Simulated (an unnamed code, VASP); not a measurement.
# CoTe2 in two plane-wave programs, part 2 of 2

One calculation is typed for both programs; each brings its own data sets. How far apart do they land? The cell is taken from a series of runs on this material, whose earlier steps may have relaxed, scaled, displaced or heated it; both programs get it as it stands.

VASP 6.6.1 and the unnamed code.

So far: Set-up; VASP: relaxation of cell and atoms, PBEsol.

### Step 3. The unnamed code: relaxation of cell and atoms, PBEsol

Level of this step: the unnamed code beside VASP: Kohn-Sham DFT, plane waves, PBEsol (unnamed code).

The unnamed code runs on its PAW soft_1 files.

The same cell, functional, mesh and smearing now go to the unnamed code, which takes its cutoff from its data sets.

Input file input.yaml:

```yaml
crystal:
  lattice:
    - [3.7282869004, 0.0, 0.0]
    - [-1.8641434502, 3.2287911684, 0.0]
    - [0.0, 0.0, 5.3795480458]
  atoms:
    - { symbol: Co, position: [0.0, 0.0, 0.0] }
    - { symbol: Te, position: [0.6666666667, 0.3333333333, 0.7569305117] }
    - { symbol: Te, position: [0.3333333333, 0.6666666667, 0.2430694883] }
kpoints:
  mp_grid: { grid: [9, 9, 6] }
hamiltonian:
  xc: pbesol
  pseudopotentials: { kind: paw, paw: { folder: soft_1 }, xc_functional: pbe }
scf:
  occupations: { method: methfessel_paxton, width: 0.2 }
output:
  forces: true
  stress: true
  eigenvalues: true
relax:
  adjacent_minimum: "off"
  f_tol: 0.001
  max_steps: 60
  cell: { stress_tol: 0.01 }
```

Launch:

```bash
dft run input.yaml --threads 4 --pin off --max-ram 12288MiB --backend cpu --events-out ev --progress --plain --runs-dir out
```

Numbers of over 12 decimals in the logs are rounded to 6 here.

Output:

```text
Engine: dft, aarch64-unknown-linux-gnu
Pseudopotentials: kind: paw
Pseudopotential: Co, paw, valence charge 17, recommended cutoff 420 eV (normal), soft_1/Co.paw
Pseudopotential: Te, paw, valence charge 16, recommended cutoff 420 eV (normal), soft_1/Te.paw
Functional definition: PBEsol
  exchange = pbesol_x
  correlation = pbesol_c
Crystal: 3 atoms, lattice volume = 64.758 Å³
Basis set: ecut = 420 eV, 1253 PW (Γ), exchange–correlation on 50×50×72 points (8 copies of the dense FFT grid, shifted against one another)
Bands: 30, of which v1, the nominal top of the filled ones, is band 25 counted from 1 (24 counted from 0)
Symmetry: 12 space group operations
Space group: P-3m1 (ITA 164), of the structure as read, at distance tolerance 4.0e-5 Å
k-points: 62 of 486
Non-local potential: Co, projectors of the file, l = 0: 3, l = 1: 2, l = 2: 3, l = 3: 1
Non-local potential: Te, projectors of the file, l = 0: 2, l = 1: 2, l = 2: 2, l = 3: 1
PAW form: soft (Blöchl's): semilocal exchange-correlation on the pseudo side does not see the compensation charge
PAW frozen core: Co, regenerated for the run's functional, and the local potential with it (the file was generated under x = pbe(κ = 0.804, μ = 0.219515), c = pbe(β = 0.066725))
PAW frozen core: Te, regenerated for the run's functional, and the local potential with it (the file was generated under x = pbe(κ = 0.804, μ = 0.219515), c = pbe(β = 0.066725))
PAW one-centre angular grid: Co, 590 points (default); XC on 64 Gauss nodes
PAW one-centre angular grid: Te, 590 points (default); XC on 64 Gauss nodes
Initial density: superposition of atomic densities (chi_scale 0.1, normalization cell, long waves kept (reshape's long-wave potential 0.01 eV rms))
Initial wavefunctions: pseudopotential atomic-orbital guess
Functional: x = pbesol(κ = 0.804, μ = 0.123457), c = pbesol(β = 0.046)
SCF iter   1: F=—  HF=-18902.767387 eV  |F-HF|=—  |Δ(HF+E_count)|=         —  Δρ=2.63e-1  dr2=4.96e1  ethr=3.10e-3  ⟨swp⟩=6.9  Hψ=8339  notcnv=0
preconditioner: auto → Kerker (q_TF=auto, 2.604 Å⁻¹)  [metal: Δε(μ)=0.014 eV  Ē_g=9.491 eV  σ=0.200 eV  W_gap=0.06  n_scr=22 (ndim 8)  ℏωp=21.1 eV  f_vac=0.002  D(μ)=1.42/eV (n_scr^D=8)]
SCF iter   2: F=—  HF=-18898.122415 eV  |F-HF|=—  |Δ(HF+E_count)|=    4.64e0  S|Δr|=    0.00e0  Δρ=4.98e-2  dr2=2.77e0  ethr=3.10e-3  ⟨swp⟩=3.5  Hψ=4560  notcnv=0  defer=56
SCF iter   3: F=—  HF=-18897.213446 eV  |F-HF|=—  |Δ(HF+E_count)|=   9.09e-1  S|Δr|=    0.00e0  Δρ=2.82e-2  dr2=1.70e0  ethr=3.10e-3  ⟨swp⟩=2.2  Hψ=4113  notcnv=0  defer=53
SCF iter   4: F=—  HF=-18896.939286 eV  |F-HF|=—  |Δ(HF+E_count)|=   2.74e-1  S|Δr|=    0.00e0  Δρ=2.35e-2  dr2=2.62e-1  ethr=3.10e-3  ⟨swp⟩=2.4  Hψ=2633  notcnv=0  defer=53
SCF iter   5: F=—  HF=-18896.952103 eV  |F-HF|=—  |Δ(HF+E_count)|=   1.28e-2  S|Δr|=    0.00e0  Δρ=2.21e-2  dr2=3.98e-1  ethr=5.34e-4  ⟨swp⟩=1.3  Hψ=2387  notcnv=0  defer=50
SCF iter   6: F=—  HF=-18896.928086 eV  |F-HF|=—  |Δ(HF+E_count)|=   2.40e-2  S|Δr|=    0.00e0  Δρ=1.13e-2  dr2=1.10e-1  ethr=5.34e-4  ⟨swp⟩=1.0  Hψ=1861  notcnv=0  defer=49
SCF iter   7: F=—  HF=-18896.918099 eV  |F-HF|=—  |Δ(HF+E_count)|=   9.99e-3  S|Δr|=    0.00e0  Δρ=7.90e-4  dr2=7.29e-4  ethr=2.25e-4  ⟨swp⟩=1.0  Hψ=1811  notcnv=0  defer=49
SCF iter   8: F=—  HF=-18896.918220 eV  |F-HF|=—  |Δ(HF+E_count)|=   1.21e-4  S|Δr|=    0.00e0  Δρ=1.93e-4  dr2=5.72e-5  ethr=1.49e-6  ⟨swp⟩=2.0  Hψ=2518  notcnv=0  defer=48
SCF iter   9: F=—  HF=-18896.918201 eV  |F-HF|=—  |Δ(HF+E_count)|=   1.89e-5  S|Δr|=    0.00e0  Δρ=4.00e-4  dr2=1.19e-4  ethr=1.17e-7  ⟨swp⟩=2.0  Hψ=2471  notcnv=0  defer=48
SCF iter  10: F=—  HF=-18896.918193 eV  |F-HF|=—  |Δ(HF+E_count)|=   8.13e-6  S|Δr|=    0.00e0  Δρ=6.42e-5  dr2=3.30e-6  ethr=1.17e-7  ⟨swp⟩=1.4  Hψ=1841  notcnv=0  defer=48
SCF iter  11: F=—  HF=-18896.918193 eV  |F-HF|=—  |Δ(HF+E_count)|=   8.88e-8  S|Δr|=    0.00e0  Δρ=1.55e-5  dr2=1.74e-7  ethr=6.74e-9  ⟨swp⟩=2.6  Hψ=2731  notcnv=0  defer=48
SCF iter  12: F=-18896.918193 eV  HF=-18896.918193 eV  |F-HF|=5.58e-8  |Δ(HF+E_count)|=   7.97e-9  S|Δr|=    0.00e0  Δρ=1.04e-5  dr2=6.67e-8  ethr=2.04e-10  ⟨swp⟩=10.7  Hψ=8836  notcnv=0
SCF 1 converged in 12 iterations: F = -18896.918193 eV  dr2 = 6.67e-8
  greatest PAW one-centre occupation: 1.001 electrons in one spin orbital (limit 2), on the Co atom at site 0 (counted from 0), in its partial waves of l = 1
relax step   1: F+E_penalty+E_count = -18896.91819306 eV  Δ(F+E_penalty+E_count) = +0.000e0 eV  max|allowed force component| = 2.250e-3 eV/Å  Δτ_max = 0.0000 Å  P = -0.019 GPa  Ω = 64.758 Å³  (12 SCF iters, dr2 threshold 1.00e-7 eV, accepted)
[...]
relax step   2: F+E_penalty+E_count = -18896.91819828 eV  Δ(F+E_penalty+E_count) = -5.213e-6 eV  max|allowed force component| = 1.187e-3 eV/Å  Δτ_max = 0.0002 Å  P = +0.006 GPa  Ω = 64.747 Å³  energy of the carried Pulay correction = +4.528e-6 eV  (6 SCF iters, dr2 threshold 9.34e-10 eV, accepted)
[...]
relax step   3: F+E_penalty+E_count = -18896.91819924 eV  Δ(F+E_penalty+E_count) = -9.637e-7 eV  max|allowed force component| = 3.700e-4 eV/Å  Δτ_max = 0.0002 Å  P = +0.002 GPa  Ω = 64.744 Å³  energy of the carried Pulay correction = +5.406e-6 eV  (5 SCF iters, dr2 threshold 8.81e-11 eV, accepted)
[...]
relax step   4: F+E_penalty+E_count = -18896.91819032 eV  Δ(F+E_penalty+E_count) = +8.916e-6 eV  max|allowed force component| = 3.634e-4 eV/Å  Δτ_max = 0.0000 Å  P = +0.002 GPa  Ω = 64.744 Å³  stress off target by 2.40e-3 GPa  SCF on the basis re-selected at this cell (its energy is not comparable with the rows above)  (5 SCF iters)
basis re-selected at this cell: Δ(F+E_penalty+E_count) = +8.916e-6 eV, ΔP = +0.000 GPa vs the last step (what re-selecting the basis moved, of the pressure what is left beyond the Pulay correction that the steps carried, after the strain that the cell walked since its last selection, with what the two solves' SCF thresholds leave and, on support functions, any second-order correction that the steps lacked; it is no m [...]
SCF converged after 5 iterations
Stability not checked: this state was not tested for a lower state beside it, because cold or Methfessel-Paxton smearing, or corrected tetrahedra, fill the levels in a way that the test cannot read (fill_not_monotonic; see scf.lower_state_search)
Free energy (F): -18896.918190 eV
Harris-Foulkes:  -18896.918190 eV  (|F-HF|=7.28e-12)
Internal energy: -18896.917485 eV  (E = F + TS)
E sigma→0 (E₀):  -18896.918014 eV
Entropy (-TS):   -0.000706 eV (-0.235 meV/atom)
Fermi energy:    12.884815 eV
--- Per-component energies (eV) ---
  E_band       = -733.191200
  E_kinetic    = 643.957096
  E_local      = -6782.894528  (includes V_loc(G=0)·N_el)
  E_nonlocal   = 576.874767
  E_hartree    = 3254.405532
  E_xc         = -336.931182
  E_vxc        = -325.211783  (∫ρ·V_xc dr)
  E_paw        = -10730.622426  (= ΣΔE_a)
  E_vpaw       = -1354.727968  (= ΣTr[D̂ρ^β])
  E_aug_tail   = 0.000157  (compensation charges beyond the density's cutoff)
  E_ewald      = -5522.644942
  E_core_change = 0.938042  (= ΣΔE_core)
  E_smearing   = -0.000706  (= −TS)
  E_closure    = -0.000000  (closes the sum)
  Σ components = -18896.918190   (vs F -18896.918190, Δ=0.00e0)
--- Forces (eV/Å), atoms counted from 1 ---
  atom   1  Co    -0.00000000    -0.00000000     0.00000000
  atom   2  Te    -0.00000000     0.00000000     0.00036337
  atom   3  Te     0.00000000    -0.00000000    -0.00036337
  max |Σ_I F_I| component: 5.42e-20 eV/Å
--- Stress (GPa, compression-positive) ---
        0.002404       0.000000      -0.000000
        0.000000       0.002404       0.000000
       -0.000000       0.000000       0.001050
  P = ⅓ Tr σ = 0.0020 GPa (0.020 kbar)
--- Band table (eV; the first three rows and the last of 62) ---
  k-point 0: bands = [... 21 lower, 12.0436, 13.7265, 13.7265, 14.9563, 14.9563, 15.4075, 17.1362, 19.7148, ... 1 higher]
  k-point 1: bands = [... 21 lower, 12.0071, 13.5850, 13.5850, 14.7523, 15.1359, 15.1359, 17.2433, 19.6865, ... 1 higher]
  k-point 2: bands = [... 21 lower, 11.7638, 13.3561, 13.3561, 13.4867, 15.4558, 15.4558, 17.6146, 19.2798, ... 1 higher]
  k-point 61: bands = [... 21 lower, 10.9083, 11.7011, 12.0833, 12.0833, 15.4457, 15.4457, 19.7986, 19.7986, ... 1 higher]
--- Relaxed structure (3 steps of the walk, 3 accepted, 1 SCFs on fresh bases) ---
  F+E_penalty+E_count = -18896.91819032 eV   max|allowed force component| = 3.634e-4 eV/Å   (the final SCF, on the basis selected at the relaxed cell)
  cell:  # Å, volume = 64.7445 Å³
    - [3.728055, 0, 0]
    - [-1.864027, 3.228590, 0]
    - [0, 0.0, 5.379072]
  atoms:
    - { symbol: Co, position: [0, 0, 0] }
    - { symbol: Te, position: [0.666667, 0.333333, 0.756931] }
    - { symbol: Te, position: [0.333333, 0.666667, 0.243069] }
```

Elapsed: 7.4 s, on 4 threads of Arm Neoverse V1, shared host; peak memory 0.43 GiB.

Reading the cycles: dr2 is the Hartree energy of the density residual (eV), the measure of convergence; HF is the Harris–Foulkes estimate of the energy, which meets the free energy F at convergence.

### Step 4. Side by side

Known differences besides the potentials themselves: the data sets hold 49 valence electrons in the unnamed code (on its PAW soft_1 files) and 21 in VASP; the cutoff is 420 eV in the unnamed code and 600 eV in VASP; the unnamed code makes its cores anew for this functional, VASP keeps those of its PBE data sets; the unnamed code adds a Pulay correction to the stress that steers its cell, VASP none. Total energies have different zeros and are not compared.

Compared:

```tsv
quantity	unnamed code	VASP	difference
volume (Å³)	64.74	64.64	+0.16 %
edge a after relaxation, in the typed setting (Å)	3.728	3.727	+0.03 %
edge c after relaxation, in the typed setting (Å)	5.379	5.374	+0.09 %
```

### Step 5. Outcome

* difference in volume (relaxation of cell and atoms, PBEsol): 0.16 %

In words: The difference in volume is 0.16 % (relaxation of cell and atoms, PBEsol), within the 1.2 % picked in this series as the mark of a large difference, as far as the stopping tolerances let one tell. The data sets hold unlike numbers of valence electrons (49 in the unnamed code and 21 in VASP), so part of the differences may come from the potentials. 1 further pair of this series is not shown here. Such differences can come from data sets, numerical settings and the points named under the comparisons, not from the functional's error against experiment.

[Lines on the potential files, build, host, timing and source positions are cut from VASP's logs without a mark.]

[Logs are printed without paths, hosts, clocks, repeated set-up lines and the standing remarks that a program may print on its own settings, such as how far it seeks lower states.]

[Hosts, paths, dates, database ids (printed as entryN), source tags and the programs' standing remarks are cut or masked in the printed files.]

[VASP runs that did not converge can be left out without a line of their own.]
